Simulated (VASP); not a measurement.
# SnClF (P4/nmm) in VASP: a series of runs

SnClF is run at these levels: PBEsol; tasks: single point.

Everything below comes from runs of VASP 6.6.1. Logs are shortened: lines on timing, memory, paths and dates and some standing lists are left out, and cuts for length are marked.

**1. The cell of the first run**

The structure is tetragonal, space group P4/nmm (No. 129). The conventional cell has a = 3.847 Å, b = 3.847 Å, c = 7.717 Å, α = 90.00°, β = 90.00°, γ = 90.00°. Within 3.3 Å of Sn (site symmetry 4mm) lie 4 F at 2.49 Å and 4 Cl at 2.94 Å. Within 3.9 Å of Cl (site symmetry 4mm) lie 5 Sn at 2.94 to 3.45 Å and 4 F at 3.31 Å and 8 Cl at 3.58 to 3.85 Å. F (site symmetry -4m2) has 4 Sn at 2.49 Å and 4 F at 2.72 Å and 4 Cl at 3.31 Å within 3.4 Å.

**2. Single point, PBEsol**

INCAR

```
PREC     = Accurate       # precision mode
ENCUT    = 520            # plane-wave cutoff, eV
EDIFF    = 1E-7           # SCF threshold, eV
ISMEAR   = 0              # smearing method
SIGMA    = 0.05           # smearing width, eV
LREAL    = F              # projectors in reciprocal space
LASPH    = T              # aspherical terms in the spheres
NELM     = 60             # most SCF steps
ALGO     = Normal         # electronic algorithm
ISIF     = 2              # what is computed and relaxed
LWAVE    = F              # write WAVECAR
LCHARG   = F              # write CHGCAR
GGA      = PS             # functional
NBANDS   = 37             # bands
```

KPOINTS

```
Automatic mesh
0
Gamma
  8 8 4
```

POSCAR

```
SnClF
1.0
    3.8470746516      0.0000000000      0.0000000000
    0.0000000000      3.8470746516      0.0000000000
    0.0000000000      0.0000000000      7.7170933016
Sn Cl F
2 2 2
Direct
    0.0000000000      0.5000000000      0.7959391445
    0.5000000000      0.0000000000      0.2040608555
    0.5000000000      0.0000000000      0.6512405411
    0.0000000000      0.5000000000      0.3487594589
    0.5000000000      0.5000000000      0.0000000000
    0.0000000000      0.0000000000      0.0000000000
```

Potentials or basis: VASP PAW PBE potentials, release 64 (Sn_d, Cl, F).

Run with:

```sh
$ cat potpaw_PBE.64/Sn_d/POTCAR potpaw_PBE.64/Cl/POTCAR potpaw_PBE.64/F/POTCAR > POTCAR
$ mpirun -np 1 vasp_std > vasp.out
```

OUTCAR:

```text
PREC = Accurate
   ENCUT = 520
   EDIFF = 1E-7
   ISMEAR = 0
   LREAL = F
   LASPH = T
   NELM = 60
   ISIF = 2
   GGA = PS

 ion  position               nearest neighbor table
   1  0.000  0.500  0.796-   5 2.49   6 2.49   6 2.49   5 2.49   3 2.94   3 2.94   3 2.94   3 2.94

   2  0.500  0.000  0.204-   5 2.49   6 2.49   5 2.49   6 2.49   4 2.94   4 2.94   4 2.94   4 2.94

   3  0.500  0.000  0.651-   1 2.94   1 2.94   1 2.94   1 2.94
   4  0.000  0.500  0.349-   2 2.94   2 2.94   2 2.94   2 2.94
   5  0.500  0.500  0.000-   1 2.49   2 2.49   2 2.49   1 2.49
   6  0.000  0.000  0.000-   1 2.49   2 2.49   1 2.49   2 2.49

  LATTYP: Found a simple tetragonal cell.
 ALAT       =     3.8470746516
 C/A-ratio  =     2.0059640117

  Lattice vectors:

 A1 = (   3.8470746516,   0.0000000000,   0.0000000000)
 A2 = (   0.0000000000,   3.8470746516,   0.0000000000)
 A3 = (   0.0000000000,   0.0000000000,   7.7170933016)

Analysis of symmetry for initial positions (statically):
=====================================================================
 Subroutine PRICEL returns:
 Original cell was already a primitive cell.

 Routine SETGRP: Setting up the symmetry group for a
 simple tetragonal supercell.

 Subroutine GETGRP returns: Found 16 space group operations
 (whereof  8 operations were pure point group operations)
 out of a pool of 16 trial point group operations.

The static configuration has the point symmetry D_2d.
 The point group associated with its full space group is D_4h.

Analysis of symmetry for dynamics (positions and initial velocities):
=====================================================================
 Subroutine PRICEL returns:
 Original cell was already a primitive cell.

 Routine SETGRP: Setting up the symmetry group for a
 simple tetragonal supercell.

 Subroutine GETGRP returns: Found 16 space group operations
 (whereof  8 operations were pure point group operations)
 out of a pool of 16 trial point group operations.

The dynamic configuration has the point symmetry D_2d.
 The point group associated with its full space group is D_4h.

 Subroutine INISYM returns: Found 16 space group operations
 (whereof  8 operations are pure point group operations),
 and found     1 'primitive' translations

----------------------------------------------------------------------------------------

                                     Primitive cell

  volume of cell :     114.2129

  direct lattice vectors                    reciprocal lattice vectors
     3.847074652  0.000000000  0.000000000     0.259937768  0.000000000  0.000000000
     0.000000000  3.847074652  0.000000000     0.000000000  0.259937768  0.000000000
     0.000000000  0.000000000  7.717093302     0.000000000  0.000000000  0.129582469

  length of vectors
     3.847074652  3.847074652  7.717093302     0.259937768  0.259937768  0.129582469

  position of ions in fractional coordinates (direct lattice)
     0.000000000  0.500000000  0.795939144
     0.500000000  0.000000000  0.204060856
     0.500000000  0.000000000  0.651240541
     0.000000000  0.500000000  0.348759459
     0.500000000  0.500000000  0.000000000
     0.000000000  0.000000000  0.000000000

  ion indices of the primitive-cell ions
   primitive index   ion index
                 1           1
                 2           2
                 3           3
                 4           4
                 5           5
                 6           6

----------------------------------------------------------------------------------------

 KPOINTS: Automatic mesh

Automatic generation of k-mesh.
 Grid dimensions read from file:
 generate k-points for:    8    8    4

 Generating k-lattice:

  Cartesian coordinates                     Fractional coordinates (reciprocal lattice)
     0.032492221  0.000000000  0.000000000     0.125000000  0.000000000  0.000000000
     0.000000000  0.032492221  0.000000000     0.000000000  0.125000000  0.000000000
     0.000000000  0.000000000  0.032395617     0.000000000  0.000000000  0.250000000

  Length of vectors
     0.032492221  0.032492221  0.032395617

  Shift w.r.t. Gamma in fractional coordinates (k-lattice)
     0.000000000  0.000000000  0.000000000

 Subroutine IBZKPT returns following result:
 ===========================================

 Found     45 irreducible k-points:

 Following reciprocal coordinates:
            Coordinates               Weight
  0.000000  0.000000  0.000000      1.000000
  0.125000  0.000000  0.000000      4.000000
  0.250000  0.000000  0.000000      4.000000
  0.375000  0.000000  0.000000      4.000000
  0.500000  0.000000  0.000000      2.000000
  0.125000  0.125000  0.000000      4.000000
[... 16 lines left out ...]
  0.375000  0.125000  0.250000     16.000000
  0.500000  0.125000  0.250000      8.000000
 [... further k-points ...]
   k-points           NKPTS =     45   k-points in BZ     NKDIM =     45   number of bands    NBANDS=     37
   number of dos      NEDOS =    301   number of ions     NIONS =      6
   total plane-waves  NPLWV =  54000
   dimension x,y,z NGX =    30 NGY =   30 NGZ =   60
   dimension x,y,z NGXF=    60 NGYF=   60 NGZF=  120
   ions per type =               2   2   2
   NGX,Y,Z   is equivalent  to a cutoff of  12.96, 12.96, 12.93 a.u.
   NGXF,Y,Z  is equivalent  to a cutoff of  25.93, 25.93, 25.85 a.u.
 SYSTEM =  unknown system
   PREC   = accura    normal or accurate (medium, high low for compatibility)
   ISTART =      0    job   : 0-new  1-cont  2-samecut
   ICHARG =      2    charge: 1-file 2-atom 10-const
   ISPIN  =      1    spin polarized calculation?
   LNONCOLLINEAR =      F non collinear calculations
   LSORBIT =      F    spin-orbit coupling
   LASPH  =      T    aspherical Exc in radial PAW
   ENCUT  =  520.0 eV  38.22 Ry    6.18 a.u.   7.15  7.15 14.35*2*pi/ulx,y,z
   NELM   =     60;   NELMIN=  2; NELMDL= -5     # of ELM steps
   EDIFF  = 0.1E-06   stopping-criterion for ELM
   LREAL  =      F    real-space projection
   EDIFFG = 0.1E-05   stopping-criterion for IOM
   NSW    =      0    number of steps for IOM
   IBRION =     -1    ionic relax: 0-MD 1-quasi-New 2-CG
   NFREE  =      0    steps in history (QN), initial steepest desc. (CG)
   ISIF   =      2    stress and relaxation
   ISYM   =      2    0-nonsym 1-usesym 2-fastsym
   POTIM  = 0.5000    time-step for ionic-motion
   TEBEG  =    0.0;   TEEND  =   0.0 temperature during run
   PSTRESS=    0.0 pullay stress
   NELECT =      56.0000    total number of electrons
   NUPDOWN=      -1.0000    fix difference up-down
   EMIN   =  10.00;   EMAX   =-10.00  energy-range for DOS
   EFERMI =   0.00;   METHOD = LEGACY
   ISMEAR =     0;   SIGMA  =   0.05  broadening in eV -4-tet -1-fermi 0-gaus
   EFERMI_NEDOS =   21; number of points for ismear=-14 and -15
   IALGO  =     38    algorithm
   IMIX   =      4    mixing-type and parameters
     AMIX     =   0.40;   BMIX     =  1.00
     AMIX_MAG =   1.60;   BMIX_MAG =  1.00
  volume/ion in A,a.u.               =      19.04       128.46
  Fermi-wavevector in a.u.,A,eV,Ry     =   1.290920  2.439484 22.673746  1.666473
  Thomas-Fermi vector in A             =   2.422721
   LORBIT       =      0    0 simple, 1 ext, 2 COOP (PROOUT), +10 PAW based schemes
   GGA     = PS    functional components
   LHFCALC =     F    Hartree Fock is set to
   AEXX    =    0.0000 exact exchange contribution
   IVDW    =     0    specifies the selected vdW correction
   LEPSILON=     F    determine dielectric tensor
   LRPA    =     F    only Hartree local field effects (RPA)
 non-spin polarized calculation
 Gauss-broadening in eV      SIGMA  =   0.05
  energy-cutoff  :      520.00
  volume of cell :      114.21
 maximum number of plane-waves:      3108
 NGX is ok and might be reduce to    30
   NGX = 15   NGY = 15   NGZ = 29

 number of electron      56.0000031 magnetization

 Free energy of the ion-electron system (eV)
  ---------------------------------------------------
  ext. energy  EPLUGINS =         0.00000000
  ---------------------------------------------------
  free energy    TOTEN  =       -26.07516698 eV

  energy without entropy =      -26.07516698  energy(sigma->0) =      -26.07516698

 E-fermi :   4.6495     XC(G=0): -10.0877

 val. band max:        4.3350548426   @ k =   0.3750   0.0000   0.5000
 cond. band min:       6.5190835634   @ k =   0.0000   0.0000   0.5000
 fundamental gap:      2.1840287208
 Fermi energy:         4.6494966111

 k-point     1 :       0.0000    0.0000    0.0000
  band No.  band energies     occupation
      1     -18.5924      2.00000
      2     -17.9780      2.00000
      3     -16.2420      2.00000
      4     -16.2202      2.00000
      5     -16.2126      2.00000
      6     -16.2075      2.00000
[... 29 lines left out ...]
     36      12.0589      0.00000
     37      13.0980      0.00000

 k-point     2 :       0.1250    0.0000    0.0000
  band No.  band energies     occupation
      1     -18.5701      2.00000
      2     -18.0038      2.00000
      3     -16.2376      2.00000
      4     -16.2187      2.00000
      5     -16.2112      2.00000
      6     -16.2108      2.00000
[... 29 lines left out ...]
     36      12.5479      0.00000
     37      13.1033      0.00000

 k-point     3 :       0.2500    0.0000    0.0000
  band No.  band energies     occupation
      1     -18.5067      2.00000
      2     -18.0755      2.00000
      3     -16.2302      2.00000
      4     -16.2227      2.00000
      5     -16.2067      2.00000
      6     -16.2050      2.00000
[... 29 lines left out ...]
     36      13.0594      0.00000
     37      13.4169      0.00000
[... 761 lines left out ...]
 k-point    23 :       0.3750    0.1250    0.2500
  band No.  band energies     occupation
      1     -18.4031      2.00000
      2     -18.1890      2.00000
      3     -16.2214      2.00000
      4     -16.2209      2.00000
      5     -16.2075      2.00000
      6     -16.2074      2.00000
[... 29 lines left out ...]
     36      13.4510      0.00000
     37      13.7710      0.00000

 k-point    24 :       0.5000    0.1250    0.2500
  band No.  band energies     occupation
      1     -18.2976      2.00000
      2     -18.2976      2.00000
      3     -16.2210      2.00000
      4     -16.2210      2.00000
      5     -16.2094      2.00000
      6     -16.2094      2.00000
[... 29 lines left out ...]
     36      13.0928      0.00000
     37      13.8962      0.00000

 [... further k-points ...]

------------------------ aborting loop because EDIFF is reached ----------------------------------------

  FORCE on cell =-STRESS in cart. coord.  units (eV):
  Direction    XX          YY          ZZ          XY          YZ          ZX
  --------------------------------------------------------------------------------------
  -------------------------------------------------------------------------------------
  Total        1.3297786      1.3297786     -1.5035001      0.0000000      0.0000000      0.0000000
  in kB       18.6541269     18.6541269    -21.0910925      0.0000000      0.0000000      0.0000000
  external PRESSURE =       5.4057205 kB  Pullay stress =       0.0000000 kB

 VOLUME and BASIS-vectors are now :
 -----------------------------------------------------------------------------
  energy-cutoff  :      520.00
  volume of cell :      114.21
      direct lattice vectors                 reciprocal lattice vectors
     3.847074652  0.000000000  0.000000000     0.259937768  0.000000000  0.000000000
     0.000000000  3.847074652  0.000000000     0.000000000  0.259937768  0.000000000
     0.000000000  0.000000000  7.717093302     0.000000000  0.000000000  0.129582469

 POSITION                                       TOTAL-FORCE (eV/Angst)
 -----------------------------------------------------------------------------------
      0.00000      1.92354      6.14234        -0.000000      0.000000      0.410497
      1.92354      0.00000      1.57476         0.000000      0.000000     -0.410497
      1.92354      0.00000      5.02568        -0.000000      0.000000     -0.031669
      0.00000      1.92354      2.69141         0.000000      0.000000      0.031669
      1.92354      1.92354      0.00000        -0.000000     -0.000000      0.000000
      0.00000      0.00000      0.00000         0.000000      0.000000      0.000000
 -----------------------------------------------------------------------------------
    total drift:                                0.000000      0.000000      0.000000

  FREE ENERGIE OF THE ION-ELECTRON SYSTEM (eV)
  ---------------------------------------------------
  free  energy   TOTEN  =       -26.0751669797 eV

  energy  without entropy=      -26.0751669797  energy(sigma->0) =      -26.07516698
```

Run time: 78 s. Hardware: 1 thread of Intel Xeon 6975P-C (Granite Rapids), shared host; peak memory 0.32 GiB.

What came out:

* Free energy: -26.0752 eV
* Pressure: 0.5 GPa
* Largest force: 0.410 eV/Å
* Band gap on the k mesh: 2.18 eV (least direct gap 2.87 eV)

Forces on the atoms (eV/Å):
```
Sn   0.000  0.000  0.410
Sn   0.000  0.000 -0.410
Cl   0.000  0.000 -0.032
Cl   0.000  0.000  0.032
F    0.000  0.000  0.000
F    0.000  0.000  0.000
```

Caveat: the PAW data sets were made with another functional, which shifts forces and pressure a little; spin-orbit coupling is left out, which moves the levels of the heavy elements.

**3. Single point, PBEsol**

INCAR

```
ALGO     = Normal         # electronic algorithm
EDIFF    = 1E-6           # SCF threshold, eV
ENCUT    = 520            # plane-wave cutoff, eV
GGA      = PS             # functional
ISIF     = 2              # what is computed and relaxed
ISMEAR   = 0              # smearing method
LASPH    = True           # aspherical terms in the spheres
LCHARG   = False          # write CHGCAR
LREAL    = False          # projectors in reciprocal space
LWAVE    = False          # write WAVECAR
NBANDS   = 37             # bands
NELM     = 60             # most SCF steps
PREC     = Accurate       # precision mode
SIGMA    = 0.05           # smearing width, eV
```

KPOINTS

```
k-points
0
Gamma
  8 8 4
```

Edit POSCAR of step 2 so:

```diff
@@ -2,5 +2,5 @@
 1.0
-    3.8470746516      0.0000000000      0.0000000000
-    0.0000000000      3.8470746516      0.0000000000
-    0.0000000000      0.0000000000      7.7170933016
+    3.9071949037      0.0000000000      0.0000000000
+    0.0000000000      3.9071949037      0.0000000000
+    0.0000000000      0.0000000000      7.4814336200
 Sn Cl F
```

Potentials or basis: VASP PAW PBE potentials, release 64 (Sn_d, Cl, F).

Run with:

```sh
$ cat potpaw_PBE.64/Sn_d/POTCAR potpaw_PBE.64/Cl/POTCAR potpaw_PBE.64/F/POTCAR > POTCAR
$ mpirun -np 1 vasp_std > vasp.out
```

It took 68 s on 1 thread of Intel Xeon 6975P-C (Granite Rapids), shared host; peak memory 0.31 GiB.

It converged, with:

- Free energy: -26.1396 eV
- Pressure: 0.2 GPa
- Largest force: 0.162 eV/Å
- Band gap on the k mesh: 2.23 eV (least direct gap 2.79 eV)

Forces in eV/Å, atoms in the order of the input:
```
Sn   0.000  0.000  0.162
Sn   0.000  0.000 -0.162
Cl   0.000  0.000 -0.014
Cl   0.000  0.000  0.014
F    0.000  0.000  0.000
F    0.000  0.000  0.000
```

Stress tensor (GPa, compression positive):
```
 0.81  0.00  0.00
 0.00  0.81  0.00
 0.00  0.00 -1.08
```

Levels at points of the mesh, in eV from the valence-band top:
| k point | band 26 | band 27 | band 28 | band 29 | band 30 | band 31 |
| --- | --- | --- | --- | --- | --- | --- |
| (0.00, 0.00, 0.00) | -2.12 | -2.12 | -0.64 | 3.11 | 4.17 | 5.60 |
| (0.50, 0.00, 0.00) | -1.96 | -0.07 | -0.07 | 3.33 | 3.33 | 4.63 |
| (0.50, 0.50, 0.00) | -2.51 | -1.35 | -1.35 | 3.84 | 3.84 | 4.94 |
| (0.00, 0.00, 0.50) | -1.94 | -1.80 | -0.56 | 2.23 | 4.09 | 5.77 |
| (0.50, 0.00, 0.50) | -1.92 | -0.13 | -0.13 | 3.17 | 3.17 | 4.67 |
| (0.50, 0.50, 0.50) | -2.85 | -1.97 | -1.97 | 4.18 | 4.18 | 4.95 |

Caveat: the PAW data sets were made with another functional, which shifts forces and pressure a little; spin-orbit coupling is left out, which moves the levels of the heavy elements. A k mesh can miss the band edges.

[end of part 1 of 2]
